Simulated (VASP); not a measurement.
# Ta2O5 (C2) in VASP: a series of runs, part 2 of 2

VASP 6.6.1. Earlier steps stand in the parts before.

## Step 3: Single point, r2SCAN (strain +0.000 along x and y, +0.030 along z)

Input file POSCAR:

```
Ta2O5
1.0
    3.0140615553     -2.5646497160      0.0082964074
    3.0140615553      2.5646497160      0.0082964074
   -2.7406136253      0.0000000000      5.2271672007
Ta O
2 5
Direct
    0.2283136835      0.1530344410      0.2937755656
    0.8469655590      0.7716863165      0.7062244344
    0.6330858335      0.2167974832      0.6478207565
    0.2364297572      0.1138242488      0.9596519125
    0.2768258988      0.7231741012      0.5000000000
    0.8861757512      0.7635702428      0.0403480875
    0.7832025168      0.3669141665      0.3521792435
```

Input file INCAR.step1:

```
PREC = Accurate ; ENCUT = 520
ISMEAR = 0 ; SIGMA = 0.05
LREAL = F ; LASPH = T
NELM = 100 ; NBANDS = 35
GGA = PE ; ALGO = Normal
EDIFF = 1E-4 ; LWAVE = T
LCHARG = F
```

Input file INCAR.step2:

```
PREC = Accurate ; ENCUT = 520
EDIFF = 1E-6 ; ISMEAR = 0
SIGMA = 0.05 ; LREAL = F
LASPH = T ; NELM = 100
ALGO = Normal ; ISIF = 2
LWAVE = F ; LCHARG = F
METAGGA = R2SCAN ; LMIXTAU = T
NBANDS = 35 ; ISTART = 1
```

Input file KPOINTS:

```
Automatic mesh
0
Gamma
  6 6 6
```

Potentials or basis: VASP PAW PBE potentials, release 64 (Ta_pv, O).

On the command line:

```bash
cat potpaw_PBE.64/Ta_pv/POTCAR potpaw_PBE.64/O/POTCAR > POTCAR
cp INCAR.step1 INCAR
mpirun -np 1 vasp_std > vasp.out
cp INCAR.step2 INCAR
mpirun -np 1 vasp_std > vasp.out
```

OUTCAR:

```text
PREC = Accurate
   ENCUT = 520
   EDIFF = 1E-6
   ISMEAR = 0
   LREAL = F
   LASPH = T
   NELM = 100
   ISIF = 2
   METAGGA = R2SCAN
   ISTART = 1

 ion  position               nearest neighbor table
   1  0.228  0.153  0.294-   7 1.92   4 1.93   6 2.02   3 2.10   5 2.16   7 2.35   5 2.37   2 3.15
                             2 3.38   2 3.38   2 3.38
   2  0.847  0.772  0.706-   3 1.92   6 1.93   4 2.02   7 2.10   5 2.16   3 2.35   5 2.37   1 3.15
                             1 3.38   1 3.38   1 3.38
   3  0.633  0.217  0.648-   2 1.92   1 2.10   2 2.35
   4  0.236  0.114  0.960-   1 1.93   2 2.02
   5  0.277  0.723  0.500-   2 2.16   1 2.16   2 2.37   1 2.37
   6  0.886  0.764  0.040-   2 1.93   1 2.02
[... 1126 lines left out ...]
  Total       -2.4409139     -1.5117342     -7.5346692      0.0000000      0.0000000     -0.2603023
  in kB      -48.3236991    -29.9283752   -149.1667061      0.0000000      0.0000000     -5.1533039
  external PRESSURE =     -75.8062601 kB  Pullay stress =       0.0000000 kB

 VOLUME and BASIS-vectors are now :
 -----------------------------------------------------------------------------
  energy-cutoff  :      520.00
  volume of cell :       80.93
      direct lattice vectors                 reciprocal lattice vectors
     3.014061555 -2.564649716  0.008296407     0.165650051 -0.194958398  0.086850635
     3.014061555  2.564649716  0.008296407     0.165650051  0.194958398  0.086850635
    -2.740613625  0.000000000  5.227167201    -0.000525830  0.000000000  0.191032516

 POSITION                                       TOTAL-FORCE (eV/Angst)
 -----------------------------------------------------------------------------------
      0.34428     -0.19306      1.53878         0.030317     -0.144249     -0.945616
      2.94323     -0.19306      3.70498        -0.030317     -0.144249      0.945616
      0.78617     -1.06763      3.39332         0.139636      0.098591     -0.289402
     -1.57435     -0.31444      5.01917        -0.401602      0.014646      0.281517
      1.64375      1.14473      2.62188         0.000000      0.062025      0.000000
      4.86186     -0.31444      0.22459         0.401602      0.014646     -0.281517
      2.50134     -1.06763      1.85044        -0.139636      0.098591      0.289402
 -----------------------------------------------------------------------------------
    total drift:                               -0.000000     -0.001458      0.000000

  FREE ENERGIE OF THE ION-ELECTRON SYSTEM (eV)
  ---------------------------------------------------
  free  energy   TOTEN  =      -145.6206869697 eV

  energy  without entropy=     -145.6206869697  energy(sigma->0) =     -145.62068697
```

OUTCAR.step1:

```text
PREC = Accurate
   ENCUT = 520
   ISMEAR = 0
   LREAL = F
[... 1158 lines left out ...]
     -1.57435     -0.31444      5.01917        -0.112706     -0.004238      0.185697
      1.64375      1.14473      2.62188         0.000000      0.175209      0.000000
      4.86186     -0.31444      0.22459         0.112706     -0.004238     -0.185697
      2.50134     -1.06763      1.85044        -0.226002      0.242782      0.171269
 -----------------------------------------------------------------------------------
    total drift:                               -0.000000      0.001214      0.000000

  FREE ENERGIE OF THE ION-ELECTRON SYSTEM (eV)
  ---------------------------------------------------
  free  energy   TOTEN  =       -65.4218996544 eV

  energy  without entropy=      -65.4218996544  energy(sigma->0) =      -65.42189965
```

Wall time 14 min (1 thread of Intel Xeon Platinum 8488C (Sapphire Rapids), shared host); peak memory 0.3 GiB.

Results:

```yaml
Free_energy: -145.6207 eV
Pressure: -7.6 GPa
Largest_force: 0.957 eV/Å
Band_gap_on_the_k_mesh: 2.61 eV (least direct gap 3.01 eV)
```

Forces on the atoms (eV/Å):
```
Ta   0.030 -0.144 -0.946
Ta  -0.030 -0.144  0.946
O    0.140  0.099 -0.289
O   -0.402  0.015  0.282
O    0.000  0.062  0.000
O    0.402  0.015 -0.282
O   -0.140  0.099  0.289
```

Stress tensor (GPa, compression positive):
```
 -4.83   0.00  -0.52
  0.00  -2.99   0.00
 -0.52   0.00 -14.92
```

Levels at points of the mesh, in eV from the valence-band top:
```
           k point  band 22  band 23  band 24  band 25  band 26  band 27  band 28  band 29  band 30  band 31
(0.00, 0.00, 0.00)    -2.09    -1.77    -1.43    -1.07    -0.17     3.66     3.97     4.29     4.79     5.13
(0.50, 0.00, 0.00)    -2.11    -1.54    -1.15    -0.75    -0.66     2.61     3.93     4.27     4.76     5.53
(0.50, 0.50, 0.00)    -2.09    -1.56    -1.00    -0.43    -0.12     3.02     3.20     4.08     4.74     5.15
(0.00, 0.00, 0.50)    -2.12    -2.03    -1.22    -0.91    -0.67     4.08     4.15     4.28     4.89     5.24
(0.50, 0.00, 0.50)    -1.88    -1.70    -1.29    -1.14    -0.55     3.42     3.85     4.36     4.81     5.15
(0.50, 0.50, 0.50)    -1.98    -1.86    -0.83    -0.80     0.00     3.01     3.50     3.70     4.48     5.25
```

Caveat: the cell differs from its parent crystal (strain +0.000 along x and y, +0.030 along z); the stress differs along the axes, from -15 to -3 GPa; the PAW data sets were made with another functional, which shifts forces and pressure a little; spin-orbit coupling is left out, which moves the levels of the heavy elements. A k mesh can miss the band edges.

## Step 4: Single point, r2SCAN (strain +0.015 along x and y, +0.000 along z)

Changes to POSCAR since step 3:

```diff
@@ -2,5 +2,5 @@
 1.0
-    3.0140615553     -2.5646497160      0.0082964074
-    3.0140615553      2.5646497160      0.0082964074
-   -2.7406136253      0.0000000000      5.2271672007
+    3.0592724786     -2.6031194617      0.0080547645
+    3.0592724786      2.6031194617      0.0080547645
+   -2.7817228297      0.0000000000      5.0749196123
 Ta O
```

Input file INCAR.step1:

```
  ALGO = Normal
  EDIFF = 1E-4
  ENCUT = 520
  GGA = PE
  ISMEAR = 0
  LASPH = True
  LCHARG = False
  LREAL = False
  LWAVE = True
  NBANDS = 35
  NELM = 60
  PREC = Accurate
  SIGMA = 0.05
```

Input file INCAR.step2:

```
  ALGO = Normal
  EDIFF = 1E-6
  ENCUT = 520
  ISIF = 2
  ISMEAR = 0
  ISTART = 1
  LASPH = True
  LCHARG = False
  LMIXTAU = True
  LREAL = False
  LWAVE = False
  METAGGA = R2SCAN
  NBANDS = 35
  NELM = 60
  PREC = Accurate
  SIGMA = 0.05
```

Input file KPOINTS:

```
k-points
0
Gamma
  6 6 6
```

On the command line:

```bash
cat potpaw_PBE.64/Ta_pv/POTCAR potpaw_PBE.64/O/POTCAR > POTCAR
cp INCAR.step1 INCAR
mpirun -np 1 vasp_std > vasp.out
cp INCAR.step2 INCAR
mpirun -np 1 vasp_std > vasp.out
```

Run time: 17 min. Hardware: 1 thread of Intel Xeon Platinum 8488C (Sapphire Rapids), shared host; peak memory 0.31 GiB.

Results (log left out):

| Property | Result |
| --- | --- |
| Free energy | -145.6813 eV |
| Pressure | -4.9 GPa |
| Largest force | 0.545 eV/Å |
| Band gap on the k mesh | 2.79 eV (least direct gap 3.27 eV) |

Forces in eV/Å, atoms in the order of the input:
```
Ta  -0.100  0.419  0.335
Ta   0.100  0.419 -0.335
O   -0.254 -0.302 -0.150
O   -0.333  0.034  0.023
O    0.000 -0.301  0.000
O    0.333  0.034 -0.023
O    0.254 -0.302  0.150
```

Stress tensor (GPa, compression positive):
```
-5.92  0.00 -0.82
 0.00 -5.83  0.00
-0.82  0.00 -3.00
```

Levels at points of the mesh, in eV from the valence-band top:
| k point | band 24 | band 25 | band 26 | band 27 | band 28 | band 29 |
| --- | --- | --- | --- | --- | --- | --- |
| (0.00, 0.00, 0.00) | -1.50 | -1.05 | 0.00 | 3.83 | 4.09 | 4.49 |
| (0.50, 0.00, 0.00) | -0.92 | -0.75 | -0.63 | 2.79 | 4.07 | 4.44 |
| (0.50, 0.50, 0.00) | -1.10 | -0.42 | -0.24 | 3.27 | 3.30 | 4.18 |
| (0.00, 0.00, 0.50) | -1.13 | -0.86 | -0.82 | 4.31 | 4.34 | 4.48 |
| (0.50, 0.00, 0.50) | -1.31 | -1.04 | -0.57 | 3.60 | 4.06 | 4.45 |
| (0.50, 0.50, 0.50) | -1.09 | -0.49 | -0.24 | 3.25 | 3.61 | 3.86 |

Caveat: the cell differs from its parent crystal (strain +0.015 along x and y, +0.000 along z); the cell stands under tension; the PAW data sets were made with another functional, which shifts forces and pressure a little; spin-orbit coupling is left out, which moves the levels of the heavy elements. A k mesh can miss the band edges.

## Step 5: Overview

```csv
cell,gap on the mesh (eV),pressure (GPa),largest force (eV/Å)
"a = 4.076, b = 4.076, c = 5.675 Å, angles 112.2, 112.2, 80.8°, 7 atoms",2.77,-1.0,2.09
"a = 3.958, b = 3.958, c = 5.902 Å, angles 110.6, 110.6, 80.8°, 7 atoms",2.61,-7.6,0.96
"a = 4.017, b = 4.017, c = 5.787 Å, angles 111.4, 111.4, 80.8°, 7 atoms",2.79,-4.9,0.55
```

Alike in all rows: task single point; level r2SCAN; potentials or basis VASP PAW PBE potentials, release 64 (Ta_pv, O); no spin polarisation; k mesh 6 × 6 × 6; cutoff (eV) 520; smearing gaussian 0.05 eV.

Caveats: the PAW data sets were made with another functional, which shifts forces and pressure a little; spin-orbit coupling is left out, which moves the levels of the heavy elements; the stress differs along the axes, from -8 to 11 GPa (at least some runs); the stress differs along the axes, from -15 to -3 GPa (at least some runs); the cell stands under tension (at least some runs).

Absolute energies hang on the potentials; compare differences alone.
